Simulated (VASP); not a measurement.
# CrBr2 (C2/m) in VASP: a series of runs

The runs below take CrBr2 through single point, with PBEsol+U.

Program: VASP 6.6.1. These are calculated values, not measurements. Logs are shortened: lines on timing, memory, paths and dates and some standing lists are left out, and cuts for length are marked.

### 1 Starting point

The structure is monoclinic, space group C2/m (No. 12). The conventional cell has a = 7.489 Å, b = 3.662 Å, c = 6.507 Å, α = 90.00°, β = 96.41°, γ = 90.00°. Around Cr (site symmetry 2/m) lie 4 Br at 2.55 Å. Around Br (site symmetry m) lie 2 Cr at 2.55 Å.

The cell is a database's computed one.

### 2 Single point, PBEsol+U, collinear spin, twin_end start

Contents of INCAR:

```
PREC = Accurate
ENCUT = 520
EDIFF = 1E-6
ISMEAR = -1
SIGMA = 0.05
LREAL = False
LASPH = True
NELM = 150
ALGO = Normal
ISIF = 2
LWAVE = False
LCHARG = False
ISPIN = 2
MAGMOM = 3.96 -3.96 -0.01 0.01 -0.01 0.01
LORBIT = 11
LMAXMIX = 4
LDAU = True
LDAUTYPE = 2
LDAUL = 2 -1
LDAUU = 4.38 0
LDAUJ = 0 0
LDAUPRINT = 1
GGA = PS
NBANDS = 39
KPAR = 4
```

Contents of KPOINTS:

```
regular mesh
0
Gamma
  7 5 5
```

Contents of POSCAR:

```
CrBr2
1.0
    3.7446690000     -1.8310550000      0.0000000000
    3.7446690000      5.4931650000      0.0000000000
    3.0178220000      1.8310550000      6.4659460000
Cr Br
2 4
Direct
    0.0000000000      0.0000000000      0.0000000000
    0.5000000000      0.5000000000      0.0000000000
    0.8520470000      0.2062730000      0.2332280000
    0.3520470000      0.7062730000      0.2332280000
    0.1479530000      0.7937270000      0.7667720000
    0.6479530000      0.2937270000      0.7667720000
```

Potentials or basis: VASP PAW PBE potentials, release 64 (Cr_pv, Br).

Run with:

```console
> cat potpaw_PBE.64/Cr_pv/POTCAR potpaw_PBE.64/Br/POTCAR > POTCAR
> mpirun -np 4 vasp_std > vasp.out
```

OUTCAR:

```text
PREC = Accurate
   ENCUT = 520
   EDIFF = 1E-6
   ISMEAR = -1
   LREAL = False
   LASPH = True
   NELM = 150
   ISIF = 2
   ISPIN = 2
   LORBIT = 11
   GGA = PS

 ion  position               nearest neighbor table
   1  0.000  0.000  0.000-   4 2.55   6 2.55   5 2.55   3 2.55
   2  0.500  0.500  0.000-   3 2.55   5 2.55   4 2.55   6 2.55
   3  0.852  0.206  0.233-   2 2.55   1 2.55
   4  0.352  0.706  0.233-   1 2.55   2 2.55
   5  0.148  0.794  0.767-   2 2.55   1 2.55
   6  0.648  0.294  0.767-   1 2.55   2 2.55

  LATTYP: Found a triclinic cell.
 ALAT       =     7.4664458672
 B/A-ratio  =     1.0810908829
 C/A-ratio  =     1.3247925164
 COS(alpha) =     0.0002437868
 COS(beta)  =     0.4171162447
 COS(gamma) =     0.8588919680

  Lattice vectors:

 A1 = (  -0.7268470000,  -3.6621100000,   6.4659460000)
 A2 = (  -4.4715160000,  -1.8310550000,   6.4659460000)
 A3 = (   3.7446690000,  -9.1552750000,   0.0000000000)

Analysis of symmetry for initial positions (statically):
=====================================================================
 Subroutine PRICEL returns following result:

  LATTYP: Found a base centered monoclinic cell.
 ALAT       =     7.4893380000
 B/A-ratio  =     0.4889764623
 C/A-ratio  =     0.8687911734
 COS(beta)  =    -0.1117079729
[... 12 lines left out ...]
 Subroutine GETGRP returns: Found  2 space group operations
 (whereof  2 operations were pure point group operations)
 out of a pool of  2 trial point group operations.

The static configuration has the point symmetry S_2 .

Analysis of symmetry for dynamics (positions and initial velocities):
=====================================================================
 Subroutine PRICEL returns following result:

  LATTYP: Found a base centered monoclinic cell.
 ALAT       =     7.4893380000
 B/A-ratio  =     0.4889764623
 C/A-ratio  =     0.8687911734
 COS(beta)  =    -0.1117079729
[... 12 lines left out ...]
 Subroutine GETGRP returns: Found  2 space group operations
 (whereof  2 operations were pure point group operations)
 out of a pool of  2 trial point group operations.

The dynamic configuration has the point symmetry S_2 .

Analysis of structural, dynamic, and magnetic symmetry:
=====================================================================
 Subroutine PRICEL returns following result:

  LATTYP: Found a base centered monoclinic cell.
 ALAT       =     7.4893380000
 B/A-ratio  =     0.4889764623
 C/A-ratio  =     0.8687911734
 COS(beta)  =    -0.1117079729
[... 12 lines left out ...]
 Subroutine GETGRP returns: Found  2 space group operations
 (whereof  2 operations were pure point group operations)
 out of a pool of  2 trial point group operations.

The overall configuration has the point symmetry S_2 .

 Subroutine INISYM returns: Found  2 space group operations
 (whereof  2 operations are pure point group operations),
 and found     2 'primitive' translations

----------------------------------------------------------------------------------------

[... 156 lines left out ...]

  o =  0.0115  v =  0.0000  0.0000  0.0000  0.0000  0.0000 -0.2540  0.1579 -0.7224  0.4664  0.4137      0.0000  0.0000  0.0000  0.0000  0.0000  0.0000  0.0000  0.0000  0.0000  0.0000
  o =  0.0119  v =  0.0000  0.0000  0.0000  0.0000  0.0000  0.8120 -0.5008 -0.2286  0.1311  0.1427      0.0000  0.0000  0.0000  0.0000  0.0000  0.0000  0.0000  0.0000  0.0000  0.0000
  o =  0.0167  v =  0.0000  0.0000  0.0000  0.0000  0.0000  0.0004 -0.0005  0.6467  0.4671  0.6030      0.0000  0.0000  0.0000  0.0000  0.0000  0.0000  0.0000  0.0000  0.0000  0.0000
  o =  0.0303  v =  0.0000  0.0000  0.0000  0.0000  0.0000  0.0178 -0.0076  0.0877  0.7396 -0.6670      0.0000  0.0000  0.0000  0.0000  0.0000  0.0000  0.0000  0.0000  0.0000  0.0000
  o =  0.1142  v =  0.0000  0.0000  0.0000  0.0000  0.0000 -0.5252 -0.8510 -0.0006  0.0025 -0.0016      0.0000  0.0000  0.0000  0.0000  0.0000  0.0000  0.0000  0.0000  0.0000  0.0000
  o =  0.2357  v = -0.5243 -0.8515  0.0012 -0.0040  0.0025  0.0000  0.0000  0.0000  0.0000  0.0000      0.0000  0.0000  0.0000  0.0000  0.0000  0.0000  0.0000  0.0000  0.0000  0.0000
  o =  0.9219  v =  0.5452 -0.3383 -0.3908  0.6068  0.2597  0.0000  0.0000  0.0000  0.0000  0.0000      0.0000  0.0000  0.0000  0.0000  0.0000  0.0000  0.0000  0.0000  0.0000  0.0000
  o =  0.9223  v = -0.6449  0.3956 -0.3730  0.4127  0.3437  0.0000  0.0000  0.0000  0.0000  0.0000      0.0000  0.0000  0.0000  0.0000  0.0000  0.0000  0.0000  0.0000  0.0000  0.0000
  o =  0.9243  v = -0.0083  0.0059  0.8212  0.3454  0.4541  0.0000  0.0000  0.0000  0.0000  0.0000      0.0000  0.0000  0.0000  0.0000  0.0000  0.0000  0.0000  0.0000  0.0000  0.0000
  o =  0.9261  v =  0.1092 -0.0624 -0.1837 -0.5850  0.7799  0.0000  0.0000  0.0000  0.0000  0.0000      0.0000  0.0000  0.0000  0.0000  0.0000  0.0000  0.0000  0.0000  0.0000  0.0000

atom =   2  type =  1  l = 2

 onsite density matrix

spin component  1

  0.0401  0.0458 -0.0000  0.0002 -0.0001
  0.0458  0.0860  0.0001 -0.0004  0.0002
 -0.0000  0.0001  0.0138  0.0028  0.0009
  0.0002 -0.0004  0.0028  0.0229 -0.0078
 -0.0001  0.0002  0.0009 -0.0078  0.0217

spin component  2

  0.7335 -0.3065  0.0004 -0.0018  0.0012
 -0.3065  0.4245  0.0007 -0.0021  0.0013
  0.0004  0.0007  0.9237  0.0011  0.0002
 -0.0018 -0.0021  0.0011  0.9237 -0.0015
  0.0012  0.0013  0.0002 -0.0015  0.9250

 occupancies and eigenvectors

  o =  0.0115  v = -0.2540  0.1579 -0.7224  0.4664  0.4137  0.0000  0.0000  0.0000  0.0000  0.0000      0.0000  0.0000  0.0000  0.0000  0.0000  0.0000  0.0000  0.0000  0.0000  0.0000
  o =  0.0119  v =  0.8120 -0.5008 -0.2286  0.1311  0.1427  0.0000  0.0000  0.0000  0.0000  0.0000      0.0000  0.0000  0.0000  0.0000  0.0000  0.0000  0.0000  0.0000  0.0000  0.0000
  o =  0.0167  v =  0.0004 -0.0005  0.6467  0.4671  0.6030  0.0000  0.0000  0.0000  0.0000  0.0000      0.0000  0.0000  0.0000  0.0000  0.0000  0.0000  0.0000  0.0000  0.0000  0.0000
  o =  0.0303  v =  0.0178 -0.0076  0.0877  0.7396 -0.6670  0.0000  0.0000  0.0000  0.0000  0.0000      0.0000  0.0000  0.0000  0.0000  0.0000  0.0000  0.0000  0.0000  0.0000  0.0000
  o =  0.1142  v = -0.5252 -0.8510 -0.0006  0.0025 -0.0016  0.0000  0.0000  0.0000  0.0000  0.0000      0.0000  0.0000  0.0000  0.0000  0.0000  0.0000  0.0000  0.0000  0.0000  0.0000
  o =  0.2357  v =  0.0000  0.0000  0.0000  0.0000  0.0000 -0.5243 -0.8515  0.0012 -0.0040  0.0025      0.0000  0.0000  0.0000  0.0000  0.0000  0.0000  0.0000  0.0000  0.0000  0.0000
  o =  0.9219  v =  0.0000  0.0000  0.0000  0.0000  0.0000  0.5452 -0.3383 -0.3908  0.6068  0.2597      0.0000  0.0000  0.0000  0.0000  0.0000  0.0000  0.0000  0.0000  0.0000  0.0000
  o =  0.9223  v =  0.0000  0.0000  0.0000  0.0000  0.0000 -0.6449  0.3956 -0.3730  0.4127  0.3437      0.0000  0.0000  0.0000  0.0000  0.0000  0.0000  0.0000  0.0000  0.0000  0.0000
  o =  0.9243  v =  0.0000  0.0000  0.0000  0.0000  0.0000 -0.0083  0.0059  0.8212  0.3454  0.4541      0.0000  0.0000  0.0000  0.0000  0.0000  0.0000  0.0000  0.0000  0.0000  0.0000
  o =  0.9261  v =  0.0000  0.0000  0.0000  0.0000  0.0000  0.1092 -0.0624 -0.1837 -0.5850  0.7799      0.0000  0.0000  0.0000  0.0000  0.0000  0.0000  0.0000  0.0000  0.0000  0.0000

 number of electron      51.9999999 magnetization       0.0000000

 Free energy of the ion-electron system (eV)
  ---------------------------------------------------
  ext. energy  EPLUGINS =         0.00000000
  ---------------------------------------------------
  free energy    TOTEN  =       -27.87865761 eV

  energy without entropy =      -27.87865761  energy(sigma->0) =      -27.87865761

 E-fermi :   1.8638     XC(G=0):  -8.4264

 val. band max:        0.6368669847   @ k =  -0.0000   0.4000  -0.0000
 cond. band min:       3.1528067835   @ k =   0.1429  -0.4000   0.4000
 fundamental gap:      2.5159397989
 Fermi energy:         1.8638106787

 spin component 1

 k-point     1 :       0.0000    0.0000    0.0000
  band No.  band energies     occupation
      1     -42.2373      1.00000
      2     -42.2288      1.00000
      3     -41.7491      1.00000
      4     -38.6954      1.00000
      5     -38.6805      1.00000
      6     -37.5712      1.00000
[... 1961 lines left out ...]
     37       8.0263      0.00000
     38       8.4874      0.00000

 [... further k-points ...]

 [bands above 38 left out]

------------------------ aborting loop because EDIFF is reached ----------------------------------------

  FORCE on cell =-STRESS in cart. coord.  units (eV):
  Direction    XX          YY          ZZ          XY          YZ          ZX
  --------------------------------------------------------------------------------------
  -------------------------------------------------------------------------------------
  Total       -1.1829997     -0.0910502      0.2686300     -0.0548716     -0.0156701      0.9146916
  in kB      -10.6878003     -0.8225920      2.4269355     -0.4957369     -0.1415710      8.2637732
  external PRESSURE =      -3.0278189 kB  Pullay stress =       0.0000000 kB

 VOLUME and BASIS-vectors are now :
 -----------------------------------------------------------------------------
  energy-cutoff  :      520.00
  volume of cell :      177.34
      direct lattice vectors                 reciprocal lattice vectors
     3.744669000 -1.831055000  0.000000000     0.200284725 -0.136533310 -0.054813889
     3.744669000  5.493165000  0.000000000     0.066761575  0.136533310 -0.069823433
     3.017822000  1.831055000  6.465946000     0.000000000  0.000000000  0.154656411

 POSITION                                       TOTAL-FORCE (eV/Angst)
 -----------------------------------------------------------------------------------
      0.00000      0.00000      0.00000        -0.000000     -0.000000      0.000000
      3.74467      1.83106      0.00000        -0.000000     -0.000000      0.000000
      4.66690      0.00000      1.50804         0.149320     -0.002627      0.042088
      4.66690      3.66211      1.50804         0.149320     -0.002627      0.042088
      5.84026      5.49316      4.95791        -0.149320      0.002627     -0.042088
      5.84026      1.83105      4.95791        -0.149320      0.002627     -0.042088
 -----------------------------------------------------------------------------------
    total drift:                               -0.000000     -0.000000     -0.000000

  FREE ENERGIE OF THE ION-ELECTRON SYSTEM (eV)
  ---------------------------------------------------
  free  energy   TOTEN  =       -27.8786576076 eV

  energy  without entropy=      -27.8786576076  energy(sigma->0) =      -27.87865761

 total charge

# of ion       s       p       d       tot
------------------------------------------
    1        0.218   6.158   4.095  10.471
    2        0.218   6.158   4.095  10.471
    3        1.602   3.252   0.017   4.871
    4        1.602   3.252   0.017   4.871
    5        1.602   3.252   0.017   4.871
    6        1.602   3.252   0.017   4.871
--------------------------------------------------
tot          6.845  25.322   8.259  40.426

 magnetization (x)

# of ion       s       p       d       tot
------------------------------------------
    1        0.051   0.024   3.733   3.809
    2       -0.051  -0.024  -3.733  -3.809
    3       -0.001  -0.007  -0.001  -0.009
    4        0.001   0.007   0.001   0.009
    5       -0.001  -0.007  -0.001  -0.009
    6        0.001   0.007   0.001   0.009
--------------------------------------------------
tot          0.000   0.000   0.000   0.000
```

Wall time 2.8 min (4 MPI ranks of Intel Xeon 6975P-C (Granite Rapids), shared host); peak memory 0.91 GiB.

Results:

* Free energy: -27.8787 eV
* Pressure: -0.3 GPa
* Largest force: 0.155 eV/Å
* Band gap on the k mesh: 2.52 eV
* Net moment: 0.00 μB per cell
* Site moments: Cr +3.81, -3.81; Br -0.01, +0.01 μB
* Valence electrons inside the program's atomic spheres: Cr 10.47; Br 4.87

Forces on the atoms (eV/Å):
```
Cr   0.000  0.000  0.000
Cr   0.000  0.000  0.000
Br   0.149 -0.003  0.042
Br   0.149 -0.003  0.042
Br  -0.149  0.003 -0.042
Br  -0.149  0.003 -0.042
```

Stress tensor (GPa, compression positive):
```
-1.07 -0.05  0.83
-0.05 -0.08 -0.01
 0.83 -0.01  0.24
```

Levels at points of the mesh, in eV from the valence-band top:
Spin up:
| k point | band 23 | band 24 | band 25 | band 26 | band 27 | band 28 | band 29 | band 30 |
| --- | --- | --- | --- | --- | --- | --- | --- | --- |
| (0.00, 0.00, 0.00) | -0.91 | -0.83 | -0.81 | -0.10 | 2.96 | 3.73 | 4.79 | 5.02 |
Spin down:
| k point | band 23 | band 24 | band 25 | band 26 | band 27 | band 28 | band 29 | band 30 |
| --- | --- | --- | --- | --- | --- | --- | --- | --- |
| (0.00, 0.00, 0.00) | -0.91 | -0.83 | -0.81 | -0.10 | 2.96 | 3.73 | 4.79 | 5.02 |

Eigenvalues of the final occupation matrices:
| site | spin | trace | eigenvalues |
| --- | --- | --- | --- |
| site 1 d | 1 | 3.93 | 0.24 0.92 0.92 0.92 0.93 |
| site 1 d | 2 | 0.18 | 0.01 0.01 0.02 0.03 0.11 |
| site 2 d | 1 | 0.18 | 0.01 0.01 0.02 0.03 0.11 |
| site 2 d | 2 | 3.93 | 0.24 0.92 0.92 0.92 0.93 |

Caveat: the PAW data sets were made with another functional, which shifts forces and pressure a little; an odd mesh through Γ misses points on the zone boundary, where band edges often lie; this functional lacks dispersion, which binds the layers, so the pressure and a relaxed spacing across them are unreliable.

(Part 1 of 2 ends here.)
